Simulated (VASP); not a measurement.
# YCoC (P4/mmm) in VASP: single point with PBEsol+D3(BJ)

Aim: the single point of YCoC with PBEsol+D3(BJ).

Program: VASP 6.6.1. These are calculated values, not measurements. Logs are shortened: lines on timing, memory, paths and dates and some standing lists are left out, and cuts for length are marked.

### 1 The cell of the first run

The structure is tetragonal, space group P4/mmm (No. 123). Conventional cell: a = 3.568 Å, b = 3.568 Å, c = 3.619 Å, α = 90.00°, β = 90.00°, γ = 90.00°. Within 3.3 Å of Y (site symmetry 4/mmm) lie 4 C at 2.52 Å and 8 Co at 3.10 Å. Co (site symmetry 4/mmm) has 2 C at 1.81 Å within 2.4 Å. Within 2.4 Å of C (site symmetry 4/mmm) lie 2 Co at 1.81 Å.

### 2 Single point, PBEsol+D3(BJ), collinear spin, ferromagnetic start

Contents of INCAR:

```
SYSTEM = YCoC
PREC = Accurate
ENCUT = 520
EDIFF = 1E-7
ISMEAR = -1
SIGMA = 0.15
LREAL = .FALSE.
LASPH = .TRUE.
NELM = 150
ALGO = Normal
ISIF = 2
LWAVE = .FALSE.
LCHARG = .FALSE.
ISPIN = 2
MAGMOM = 0.21 1.84 0.24
LORBIT = 11
NUPDOWN = 3.0
LMAXMIX = 4
GGA = PS
IVDW = 12
NBANDS = 23
```

Contents of KPOINTS:

```
regular mesh
0
G
  8 8 8
  0 0 0
```

Contents of POSCAR:

```
YCoC
1.0
    3.5679330000      0.0000000000      0.0000000000
    0.0000000000      3.5679330000      0.0000000000
    0.0000000000      0.0000000000      3.6191140000
Y Co C
1 1 1
Direct
    0.0000000000      0.0000000000      0.0000000000
    0.5000000000      0.5000000000      0.5000000000
    0.5000000000      0.5000000000      0.0000000000
```

Potentials or basis: VASP PAW PBE potentials, release 64 (Y_sv, Co, C).

Started as:

```
$ cat potpaw_PBE.64/Y_sv/POTCAR potpaw_PBE.64/Co/POTCAR potpaw_PBE.64/C/POTCAR > POTCAR
$ mpirun -np 1 vasp_std > vasp.out
```

OUTCAR:

```text
SYSTEM = YCoC
   PREC = Accurate
   ENCUT = 520
   EDIFF = 1E-7
   ISMEAR = -1
   LREAL = .FALSE.
   LASPH = .TRUE.
   NELM = 150
   ISIF = 2
   ISPIN = 2
   LORBIT = 11
   NUPDOWN = 3.0
   GGA = PS
   IVDW = 12
 IVDW          = 12

 ion  position               nearest neighbor table
   1  0.000  0.000  0.000-   3 2.52   3 2.52   3 2.52   3 2.52   2 3.10   2 3.10   2 3.10   2 3.10
                             2 3.10   2 3.10   2 3.10   2 3.10
   2  0.500  0.500  0.500-   3 1.81   3 1.81   1 3.10   1 3.10   1 3.10   1 3.10   1 3.10   1 3.10
                             1 3.10   1 3.10
   3  0.500  0.500  0.000-   2 1.81   2 1.81   1 2.52   1 2.52   1 2.52   1 2.52

  LATTYP: Found a simple tetragonal cell.
 ALAT       =     3.5679330000
 C/A-ratio  =     1.0143447200

  Lattice vectors:

 A1 = (   3.5679330000,   0.0000000000,   0.0000000000)
 A2 = (   0.0000000000,   3.5679330000,   0.0000000000)
 A3 = (   0.0000000000,   0.0000000000,   3.6191140000)

Analysis of symmetry for initial positions (statically):
=====================================================================
 Subroutine PRICEL returns:
 Original cell was already a primitive cell.

 Routine SETGRP: Setting up the symmetry group for a
 simple tetragonal supercell.

 Subroutine GETGRP returns: Found 16 space group operations
 (whereof 16 operations were pure point group operations)
 out of a pool of 16 trial point group operations.

The static configuration has the point symmetry D_4h.

Analysis of symmetry for dynamics (positions and initial velocities):
=====================================================================
 Subroutine PRICEL returns:
 Original cell was already a primitive cell.

 Routine SETGRP: Setting up the symmetry group for a
 simple tetragonal supercell.

 Subroutine GETGRP returns: Found 16 space group operations
 (whereof 16 operations were pure point group operations)
 out of a pool of 16 trial point group operations.

The dynamic configuration has the point symmetry D_4h.

Analysis of structural, dynamic, and magnetic symmetry:
=====================================================================
 Subroutine PRICEL returns:
 Original cell was already a primitive cell.

 Routine SETGRP: Setting up the symmetry group for a
 simple tetragonal supercell.

 Subroutine GETGRP returns: Found 16 space group operations
 (whereof 16 operations were pure point group operations)
 out of a pool of 16 trial point group operations.

The overall configuration has the point symmetry D_4h.

 Subroutine INISYM returns: Found 16 space group operations
 (whereof 16 operations are pure point group operations),
 and found     1 'primitive' translations

----------------------------------------------------------------------------------------

                                     Primitive cell

  volume of cell :      46.0718

  direct lattice vectors                    reciprocal lattice vectors
     3.567933000  0.000000000  0.000000000     0.280274321  0.000000000  0.000000000
     0.000000000  3.567933000  0.000000000     0.000000000  0.280274321  0.000000000
     0.000000000  0.000000000  3.619114000     0.000000000  0.000000000  0.276310721

  length of vectors
     3.567933000  3.567933000  3.619114000     0.280274321  0.280274321  0.276310721

  position of ions in fractional coordinates (direct lattice)
     0.000000000  0.000000000  0.000000000
     0.500000000  0.500000000  0.500000000
     0.500000000  0.500000000  0.000000000

  ion indices of the primitive-cell ions
   primitive index   ion index
                 1           1
                 2           2
                 3           3

----------------------------------------------------------------------------------------

 KPOINTS: regular mesh

Automatic generation of k-mesh.
 Grid dimensions read from file:
 generate k-points for:    8    8    8

 Generating k-lattice:

  Cartesian coordinates                     Fractional coordinates (reciprocal lattice)
     0.035034290  0.000000000  0.000000000     0.125000000  0.000000000  0.000000000
     0.000000000  0.035034290  0.000000000     0.000000000  0.125000000  0.000000000
     0.000000000  0.000000000  0.034538840     0.000000000  0.000000000  0.125000000

  Length of vectors
     0.035034290  0.035034290  0.034538840

  Shift w.r.t. Gamma in fractional coordinates (k-lattice)
     0.000000000  0.000000000  0.000000000

 Subroutine IBZKPT returns following result:
 ===========================================

 Found     75 irreducible k-points:

 Following reciprocal coordinates:
            Coordinates               Weight
  0.000000  0.000000  0.000000      1.000000
  0.125000  0.000000  0.000000      4.000000
  0.250000  0.000000  0.000000      4.000000
  0.375000  0.000000  0.000000      4.000000
  0.500000  0.000000  0.000000      2.000000
  0.125000  0.125000  0.000000      4.000000
[... 16 lines left out ...]
  0.375000  0.125000  0.125000     16.000000
  0.500000  0.125000  0.125000      8.000000
 [... further k-points ...]
   k-points           NKPTS =     75   k-points in BZ     NKDIM =     75   number of bands    NBANDS=     23
   number of dos      NEDOS =    301   number of ions     NIONS =      3
   total plane-waves  NPLWV =  21952
   dimension x,y,z NGX =    28 NGY =   28 NGZ =   28
   dimension x,y,z NGXF=    56 NGYF=   56 NGZF=   56
   ions per type =               1   1   1
   NGX,Y,Z   is equivalent  to a cutoff of  13.05, 13.05, 12.86 a.u.
   NGXF,Y,Z  is equivalent  to a cutoff of  26.09, 26.09, 25.72 a.u.
 SYSTEM =  YCoC
   PREC   = accura    normal or accurate (medium, high low for compatibility)
   ISTART =      0    job   : 0-new  1-cont  2-samecut
   ICHARG =      2    charge: 1-file 2-atom 10-const
   ISPIN  =      2    spin polarized calculation?
   LNONCOLLINEAR =      F non collinear calculations
   LSORBIT =      F    spin-orbit coupling
   LASPH  =      T    aspherical Exc in radial PAW
   ENCUT  =  520.0 eV  38.22 Ry    6.18 a.u.   6.63  6.63  6.73*2*pi/ulx,y,z
   NELM   =    150;   NELMIN=  2; NELMDL= -5     # of ELM steps
   EDIFF  = 0.1E-06   stopping-criterion for ELM
   LREAL  =      F    real-space projection
   EDIFFG = 0.1E-05   stopping-criterion for IOM
   NSW    =      0    number of steps for IOM
   IBRION =     -1    ionic relax: 0-MD 1-quasi-New 2-CG
   NFREE  =      0    steps in history (QN), initial steepest desc. (CG)
   ISIF   =      2    stress and relaxation
   ISYM   =      2    0-nonsym 1-usesym 2-fastsym
   POTIM  = 0.5000    time-step for ionic-motion
   TEBEG  =    0.0;   TEEND  =   0.0 temperature during run
   PSTRESS=    0.0 pullay stress
   NELECT =      24.0000    total number of electrons
   NUPDOWN=       3.0000    fix difference up-down
   EMIN   =  10.00;   EMAX   =-10.00  energy-range for DOS
   EFERMI =   0.00;   METHOD = LEGACY
   ISMEAR =    -1;   SIGMA  =   0.15  broadening in eV -4-tet -1-fermi 0-gaus
   EFERMI_NEDOS =   21; number of points for ismear=-14 and -15
   IALGO  =     38    algorithm
   IMIX   =      4    mixing-type and parameters
     AMIX     =   0.40;   BMIX     =  1.00
     AMIX_MAG =   1.60;   BMIX_MAG =  1.00
  volume/ion in A,a.u.               =      15.36       103.64
  Fermi-wavevector in a.u.,A,eV,Ry     =   1.317245  2.489233 23.607952  1.735135
  Thomas-Fermi vector in A             =   2.447300
   LORBIT       =     11    0 simple, 1 ext, 2 COOP (PROOUT), +10 PAW based schemes
   GGA     = PS    functional components
   LHFCALC =     F    Hartree Fock is set to
   AEXX    =    0.0000 exact exchange contribution
   IVDW    =    12    specifies the selected vdW correction
   LEPSILON=     F    determine dielectric tensor
   LRPA    =     F    only Hartree local field effects (RPA)
 spin polarized calculation
  energy-cutoff  :      520.00
  volume of cell :       46.07
 maximum number of plane-waves:      1256
 NGX is ok and might be reduce to    28
   NGX = 13   NGY = 13   NGZ = 13

 number of electron      24.0000009 magnetization       2.9999765

 Free energy of the ion-electron system (eV)
  ---------------------------------------------------
  ext. energy  EPLUGINS =         0.00000000
  ---------------------------------------------------
  free energy    TOTEN  =       -23.95386105 eV

  energy without entropy =      -23.74438443  energy(sigma->0) =      -23.84912274

 E-fermi :   4.3021     XC(G=0): -11.2791

 val. band max:        6.0998261459   @ k =   0.3750   0.3750   0.5000
 cond. band min:       4.3064847692   @ k =   0.3750   0.3750   0.3750
 fundamental gap:     -1.7933413766
 Fermi energy:         6.1276966902

 spin component 1

 k-point     1 :       0.0000    0.0000    0.0000
  band No.  band energies     occupation
      1     -36.3276      1.00000
      2     -16.3482      1.00000
      3     -16.2767      1.00000
      4     -16.2767      1.00000
      5      -6.5122      1.00000
      6       0.7992      1.00000
[... 613 lines left out ...]
     22      15.9141      0.00000
     23      16.7342      0.00000

 [... further k-points ...]

 spin component 2

 k-point     1 :       0.0000    0.0000    0.0000
  band No.  band energies     occupation
      1     -36.1598      1.00000
      2     -16.1133      1.00000
      3     -16.0810      1.00000
      4     -16.0810      1.00000
      5      -5.9263      1.00000
      6       1.8393      1.00000
[... 613 lines left out ...]
     22      16.4937      0.00000
     23      17.3237      0.00000

 [... further k-points ...]

------------------------ aborting loop because EDIFF is reached ----------------------------------------

 Edisp (eV)   -0.89948

 E8    (eV) :    -0.6217

  FORCE on cell =-STRESS in cart. coord.  units (eV):
  Direction    XX          YY          ZZ          XY          YZ          ZX
  --------------------------------------------------------------------------------------
  -------------------------------------------------------------------------------------
  Total      -1.89253    -1.89253     3.38471     0.00000     0.00000     0.00000
  in kB     -65.81387   -65.81387   117.70544     0.00000     0.00000     0.00000
  external pressure =       -4.64 kB  Pullay stress =        0.00 kB

 VOLUME and BASIS-vectors are now :
 -----------------------------------------------------------------------------
  energy-cutoff  :      520.00
  volume of cell :       46.07
      direct lattice vectors                 reciprocal lattice vectors
     3.567933000  0.000000000  0.000000000     0.280274321  0.000000000  0.000000000
     0.000000000  3.567933000  0.000000000     0.000000000  0.280274321  0.000000000
     0.000000000  0.000000000  3.619114000     0.000000000  0.000000000  0.276310721

 POSITION                                       TOTAL-FORCE (eV/Angst)
 -----------------------------------------------------------------------------------
      0.00000      0.00000      0.00000         0.000000      0.000000      0.000000
      1.78397      1.78397      1.80956         0.000000      0.000000      0.000000
      1.78397      1.78397      0.00000         0.000000      0.000000      0.000000
 -----------------------------------------------------------------------------------
    total drift:                                0.000000      0.000000      0.000000

  FREE ENERGIE OF THE ION-ELECTRON SYSTEM (eV)
  ---------------------------------------------------
  free  energy   TOTEN  =       -24.8533413110 eV

  energy  without entropy=      -24.6438646915  energy(sigma->0) =      -24.74860300

 total charge

# of ion       s       p       d       f       tot
--------------------------------------------------
    1        2.196   6.427   1.081   0.055   9.759
    2        0.530   0.629   7.224   0.000   8.382
    3        0.895   1.492   0.000   0.000   2.387
--------------------------------------------------
tot          3.620   8.548   8.305   0.055  20.528

 magnetization (x)

# of ion       s       p       d       f       tot
--------------------------------------------------
    1        0.017   0.084   0.320   0.013   0.435
    2        0.037   0.090   1.783   0.000   1.910
    3        0.005   0.203   0.000   0.000   0.209
--------------------------------------------------
tot          0.060   0.378   2.104   0.013   2.554
```

Run time: 4.8 min. Hardware: 1 thread of AMD EPYC 7R43 (Zen 3), shared host; peak memory 0.26 GiB.

What came out:

```yaml
Free_energy: -24.8533 eV
Pressure: -0.5 GPa
Net_moment: 3.00 μB per cell
Site_moments: Y +0.43; Co +1.91; C +0.21 μB
Valence_electrons_inside_the_program's_atomic_spheres: Y 9.76; Co 8.38; C 2.39
Dispersion_energy_per_atom: -0.300 eV
```

Stress tensor (GPa, compression positive):
```
-6.58  0.00  0.00
 0.00 -6.58  0.00
 0.00  0.00 11.77
```

Caveat: the PAW data sets were made with another functional, which shifts forces and pressure a little; the total moment is fixed, so each spin has its own Fermi level.
